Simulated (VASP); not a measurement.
# Ru6N in VASP: single point with RPBE

Aim: the single point of Ru6N with RPBE.

Program: VASP 6.6.1. These are calculated values, not measurements. Logs are shortened: lines on timing, memory, paths and dates and some standing lists are left out, and cuts for length are marked.

**1. The cell of the first run**

The cell holds a slab with vacuum, 14 atoms: a = 5.467 Å, b = 5.467 Å, c = 24.417 Å, α = 90.00°, β = 90.00°, γ = 120.00°.

**2. Single point, RPBE**

Input file INCAR:

```
ALGO = Fast
DIPOL = 0.5 0.5 0.461
EDIFF = 1E-7
ENCUT = 520
GGA = RP
IDIPOL = 3
ISIF = 2
ISMEAR = 0
LASPH = True
LCHARG = False
LDIPOL = True
LREAL = False
LWAVE = False
NBANDS = 102
NELM = 60
PREC = Accurate
SIGMA = 0.1
```

Input file KPOINTS:

```
k-points
0
Gamma
  6 6 1
```

Input file POSCAR:

```
Ru6N
1.0
    5.4665859238      0.0000000000      0.0000000000
   -2.7332929619      4.7342022820      0.0000000000
    0.0000000000      0.0000000000     24.4165232775
Ru N
12 2
Direct
    0.1666666666      0.3333333333      0.3481249113
    0.1666666666      0.8333333333      0.3481249113
    0.6666666666      0.3333333333      0.3481249113
    0.6666666666      0.8333333333      0.3481249113
    0.3323680575      0.1647809293      0.4327152957
    0.3354136515      0.6708273029      0.4354537838
    0.8324128718      0.1647809293      0.4327152957
    0.8325395398      0.6650790796      0.4331438947
    0.1681540600      0.3363081201      0.5177616370
    0.1605278763      0.8298510220      0.5200141794
    0.6629514130      0.3259028259      0.5175215705
    0.6693231457      0.8298510220      0.5200141794
    0.9237447731      0.8474895463      0.6003461899
    0.9221644846      0.8443289692      0.6465615447
```

Potentials or basis: VASP PAW PBE potentials, release 64 (Ru_pv, N).

Command:

```sh
> cat potpaw_PBE.64/Ru_pv/POTCAR potpaw_PBE.64/N/POTCAR > POTCAR
> mpirun -np 1 vasp_std > vasp.out
```

OUTCAR:

```text
EDIFF = 1E-7
   ENCUT = 520
   GGA = RP
   ISIF = 2
   ISMEAR = 0
   LASPH = True
   LREAL = False
   NELM = 60
   PREC = Accurate

 ion  position               nearest neighbor table
   1  0.167  0.333  0.348-   7 2.60   5 2.60   6 2.66   3 2.73   3 2.73   2 2.73   2 2.73   4 2.73
                             4 2.73
   2  0.167  0.833  0.348-   5 2.59   8 2.61   6 2.65   4 2.73   4 2.73   3 2.73   1 2.73   1 2.73
                             3 2.73
   3  0.667  0.333  0.348-   5 2.60   7 2.60   8 2.60   1 2.73   1 2.73   2 2.73   4 2.73   4 2.73
                             2 2.73
   4  0.667  0.833  0.348-   7 2.59   8 2.61   6 2.65   2 2.73   2 2.73   1 2.73   3 2.73   3 2.73
                             1 2.73
   5  0.332  0.165  0.433-   2 2.59  11 2.60   1 2.60   3 2.60   9 2.62  10 2.66   6 2.71   8 2.73
                             7 2.73   7 2.73   8 2.73   6 2.76
   6  0.335  0.671  0.435-   9 2.56  12 2.60  10 2.60   4 2.65   2 2.65   1 2.66   7 2.71   5 2.71
                             8 2.73   8 2.73   5 2.76   7 2.76
   7  0.832  0.165  0.433-   4 2.59  11 2.60   1 2.60   3 2.60   9 2.62  12 2.66   6 2.71   8 2.73
                             5 2.73   5 2.73   8 2.73   6 2.76
   8  0.833  0.665  0.433-   3 2.60   2 2.61   4 2.61  11 2.61  10 2.63  12 2.63   5 2.73   7 2.73
                             6 2.73   6 2.73   7 2.73   5 2.73
   9  0.168  0.336  0.518-   6 2.56   7 2.62   5 2.62  10 2.72  12 2.72  11 2.73  11 2.73  12 2.75
                            10 2.75
  10  0.161  0.830  0.520-  13 2.38   6 2.60   8 2.63   5 2.66  12 2.69   9 2.72  11 2.73  11 2.74
                             9 2.75  12 2.78
  11  0.663  0.326  0.518-   7 2.60   5 2.60   8 2.61  12 2.73  10 2.73   9 2.73   9 2.73  10 2.74
                            12 2.74
  12  0.669  0.830  0.520-  13 2.38   6 2.60   8 2.63   7 2.66  10 2.69   9 2.72  11 2.73  11 2.74
                             9 2.75  10 2.78
  13  0.924  0.847  0.600-  14 1.13  12 2.38  10 2.38
  14  0.922  0.844  0.647-  13 1.13

  LATTYP: Found a hexagonal cell.
 ALAT       =     5.4665859238
 C/A-ratio  =     4.4665031553

  Lattice vectors:

 A1 = (   5.4665859238,   0.0000000000,   0.0000000000)
 A2 = (  -2.7332929619,   4.7342022820,   0.0000000000)
 A3 = (   0.0000000000,   0.0000000000,  24.4165232775)

Analysis of symmetry for initial positions (statically):
=====================================================================
 Subroutine PRICEL returns:
 Original cell was already a primitive cell.

 Routine SETGRP: Setting up the symmetry group for a
 hexagonal supercell.

 Subroutine GETGRP returns: Found  2 space group operations
 (whereof  2 operations were pure point group operations)
 out of a pool of 24 trial point group operations.

The static configuration has the point symmetry C_1h.

Analysis of symmetry for dynamics (positions and initial velocities):
=====================================================================
 Subroutine PRICEL returns:
 Original cell was already a primitive cell.

 Routine SETGRP: Setting up the symmetry group for a
 hexagonal supercell.

 Subroutine GETGRP returns: Found  2 space group operations
 (whereof  2 operations were pure point group operations)
 out of a pool of 24 trial point group operations.

The dynamic configuration has the point symmetry C_1h.

 Subroutine INISYM returns: Found  2 space group operations
 (whereof  2 operations are pure point group operations),
 and found     1 'primitive' translations

----------------------------------------------------------------------------------------

                                     Primitive cell

  volume of cell :     631.8978

  direct lattice vectors                    reciprocal lattice vectors
     5.466585924  0.000000000  0.000000000     0.182929531  0.105614414  0.000000000
    -2.733292962  4.734202282  0.000000000     0.000000000  0.211228828  0.000000000
     0.000000000  0.000000000 24.416523278     0.000000000  0.000000000  0.040955872

  length of vectors
     5.466585924  5.466585924 24.416523278     0.211228828  0.211228828  0.040955872

  position of ions in fractional coordinates (direct lattice)
     0.166666667  0.333333333  0.348124911
     0.166666667  0.833333333  0.348124911
     0.666666667  0.333333333  0.348124911
     0.666666667  0.833333333  0.348124911
[... 58 lines left out ...]
  0.000000  0.166667  0.000000      2.000000
  0.333333  0.000000  0.000000      4.000000
  0.000000  0.333333  0.000000      2.000000
  0.500000  0.000000  0.000000      2.000000
  0.000000  0.500000  0.000000      1.000000
  0.166667  0.166667  0.000000      4.000000
 -0.333333  0.166667  0.000000      2.000000
  0.333333  0.166667  0.000000      4.000000
 -0.166667  0.500000  0.000000      4.000000
  0.500000  0.333333  0.000000      4.000000
  0.333333  0.333333  0.000000      2.000000
   k-points           NKPTS =     13   k-points in BZ     NKDIM =     13   number of bands    NBANDS=    102
   number of dos      NEDOS =    301   number of ions     NIONS =     14
   total plane-waves  NPLWV = 338688
   dimension x,y,z NGX =    42 NGY =   42 NGZ =  192
   dimension x,y,z NGXF=    84 NGYF=   84 NGZF=  384
   ions per type =              12   2
   NGX,Y,Z   is equivalent  to a cutoff of  12.77, 12.77, 13.07 a.u.
   NGXF,Y,Z  is equivalent  to a cutoff of  25.55, 25.55, 26.15 a.u.
 SYSTEM =  unknown system
   PREC   = accura    normal or accurate (medium, high low for compatibility)
   ISTART =      0    job   : 0-new  1-cont  2-samecut
   ICHARG =      2    charge: 1-file 2-atom 10-const
   ISPIN  =      1    spin polarized calculation?
   LNONCOLLINEAR =      F non collinear calculations
   LSORBIT =      F    spin-orbit coupling
   LASPH  =      T    aspherical Exc in radial PAW
   ENCUT  =  520.0 eV  38.22 Ry    6.18 a.u.  10.16 10.16 45.40*2*pi/ulx,y,z
   NELM   =     60;   NELMIN=  2; NELMDL= -5     # of ELM steps
   EDIFF  = 0.1E-06   stopping-criterion for ELM
   LREAL  =      F    real-space projection
   EDIFFG = 0.1E-05   stopping-criterion for IOM
   NSW    =      0    number of steps for IOM
   IBRION =     -1    ionic relax: 0-MD 1-quasi-New 2-CG
   NFREE  =      0    steps in history (QN), initial steepest desc. (CG)
   ISIF   =      2    stress and relaxation
   ISYM   =      2    0-nonsym 1-usesym 2-fastsym
   POTIM  = 0.5000    time-step for ionic-motion
   TEBEG  =    0.0;   TEEND  =   0.0 temperature during run
   PSTRESS=    0.0 pullay stress
   NELECT =     178.0000    total number of electrons
   NUPDOWN=      -1.0000    fix difference up-down
   EMIN   =  10.00;   EMAX   =-10.00  energy-range for DOS
   EFERMI =   0.00;   METHOD = LEGACY
   ISMEAR =     0;   SIGMA  =   0.10  broadening in eV -4-tet -1-fermi 0-gaus
   EFERMI_NEDOS =   21; number of points for ismear=-14 and -15
   IALGO  =     68    algorithm
   IMIX   =      4    mixing-type and parameters
     AMIX     =   0.40;   BMIX     =  1.00
     AMIX_MAG =   1.60;   BMIX_MAG =  1.00
  volume/ion in A,a.u.               =      45.14       304.59
  Fermi-wavevector in a.u.,A,eV,Ry     =   1.073164  2.027985 15.669556  1.151680
  Thomas-Fermi vector in A             =   2.208955
   LORBIT       =      0    0 simple, 1 ext, 2 COOP (PROOUT), +10 PAW based schemes
   GGA     = RP    functional components
   LHFCALC =     F    Hartree Fock is set to
   AEXX    =    0.0000 exact exchange contribution
   IVDW    =     0    specifies the selected vdW correction
   LEPSILON=     F    determine dielectric tensor
   LRPA    =     F    only Hartree local field effects (RPA)
 non-spin polarized calculation
 RMM-DIIS sequential band-by-band and
 Gauss-broadening in eV      SIGMA  =   0.10
  energy-cutoff  :      520.00
  volume of cell :      631.90
 maximum number of plane-waves:     17032
 NGX is ok and might be reduce to    42
   NGX = 21   NGY = 21   NGZ = 91

 dipolmoment           0.000000      0.000000      0.162101 electrons x Angstroem

 number of electron     177.9999992 magnetization

 dipolmoment           0.000000      0.000000     -0.001113 electrons x Angstroem

 Free energy of the ion-electron system (eV)
  ---------------------------------------------------
  ext. energy  EPLUGINS =         0.00000000
  ---------------------------------------------------
  free energy    TOTEN  =      -111.54595584 eV

  energy without entropy =     -111.47512059  energy(sigma->0) =     -111.51053821

 E-fermi :   0.1686     XC(G=0):  -4.8273

 val. band max:        0.1663940268   @ k =   0.0000   0.1667   0.0000
 cond. band min:       0.1705506128   @ k =   0.3333   0.3333   0.0000
 fundamental gap:      0.0041565860
 Fermi energy:         0.1685637063

 k-point     1 :       0.0000    0.0000    0.0000
  band No.  band energies     occupation
      1     -43.6934      2.00000
      2     -43.6573      2.00000
      3     -43.6446      2.00000
      4     -43.5737      2.00000
      5     -43.4410      2.00000
      6     -43.4350      2.00000
[... 1341 lines left out ...]
    100       0.9517      0.00000
    101       0.9924      0.00000
 [bands above 101 left out]

------------------------ aborting loop because EDIFF is reached ----------------------------------------

 vacuum level on the upper side and lower side of the slab       (xc-potential included)        -0.063        -0.054

  FORCE on cell =-STRESS in cart. coord.  units (eV):
  Direction    XX          YY          ZZ          XY          YZ          ZX
  --------------------------------------------------------------------------------------
  -------------------------------------------------------------------------------------
  Total       -9.1651599     -7.7767905      1.3498993      0.0000000     -0.0177454      0.0000000
  in kB      -23.2382712    -19.7180594      3.4226708      0.0000000     -0.0449934      0.0000000
  external PRESSURE =     -13.1778866 kB  Pullay stress =       0.0000000 kB

 VOLUME and BASIS-vectors are now :
 -----------------------------------------------------------------------------
  energy-cutoff  :      520.00
  volume of cell :      631.90
      direct lattice vectors                 reciprocal lattice vectors
     5.466585924  0.000000000  0.000000000     0.182929531  0.105614414  0.000000000
    -2.733292962  4.734202282  0.000000000     0.000000000  0.211228828  0.000000000
     0.000000000  0.000000000 24.416523278     0.000000000  0.000000000  0.040955872

 POSITION                                       TOTAL-FORCE (eV/Angst)
 -----------------------------------------------------------------------------------
     -0.00000      1.57807      8.50000        -0.000000     -0.106232      0.022248
     -1.36665      3.94517      8.50000        -0.176055      0.004060     -0.026128
      2.73329      1.57807      8.50000        -0.000000      0.098561     -0.009778
      1.36665      3.94517      8.50000         0.176055      0.004060     -0.026128
      1.36652      0.78011     10.56540        -0.000688     -0.001485      0.002063
      0.00000      3.17583     10.63227        -0.000000      0.001391     -0.006163
      4.10006      0.78011     10.56540         0.000688     -0.001485      0.002063
      2.73329      3.14862     10.57587        -0.000000     -0.000346      0.001655
     -0.00000      1.59215     12.64194        -0.000000      0.001521      0.015613
     -1.39069      3.92868     12.69694         0.000839      0.001184      0.013382
      2.73329      1.54289     12.63608        -0.000000     -0.001434      0.010903
      1.39069      3.92868     12.69694        -0.000839      0.001184      0.013382
      2.73329      4.01219     14.65837        -0.000000      0.015087     -1.257221
      2.73329      3.99722     15.78679        -0.000000     -0.016065      1.244110
 -----------------------------------------------------------------------------------
    total drift:                                0.000001     -0.000407      0.000874

  FREE ENERGIE OF THE ION-ELECTRON SYSTEM (eV)
  ---------------------------------------------------
  free  energy   TOTEN  =      -111.5459558415 eV

  energy  without entropy=     -111.4751205861  energy(sigma->0) =     -111.51053821

 vacuum level on the upper side and lower side of the slab         4.941         4.948
```

It took 59 min on 1 thread of Oxide Virtual Turin-like, shared host; peak memory 0.97 GiB.

Results:

| Item | Value |
| --- | --- |
| Free energy | -111.5460 eV |
| Largest force | 1.257 eV/Å |
| Band gap on the k mesh | zero (bands 89 and 90 overlap by 0.85 eV) |

Forces in eV/Å, atoms in the order of the input:
```
Ru   0.000 -0.106  0.022
Ru  -0.176  0.004 -0.026
Ru   0.000  0.099 -0.010
Ru   0.176  0.004 -0.026
Ru  -0.001 -0.001  0.002
Ru   0.000  0.001 -0.006
Ru   0.001 -0.001  0.002
Ru   0.000  0.000  0.002
Ru   0.000  0.002  0.016
Ru   0.001  0.001  0.013
Ru   0.000 -0.001  0.011
Ru  -0.001  0.001  0.013
N    0.000  0.015 -1.257
N    0.000 -0.016  1.244
```

Caveat: the standard files for N, O and F lose accuracy on very short bonds; the PAW data sets were made with another functional, which shifts forces and pressure a little.
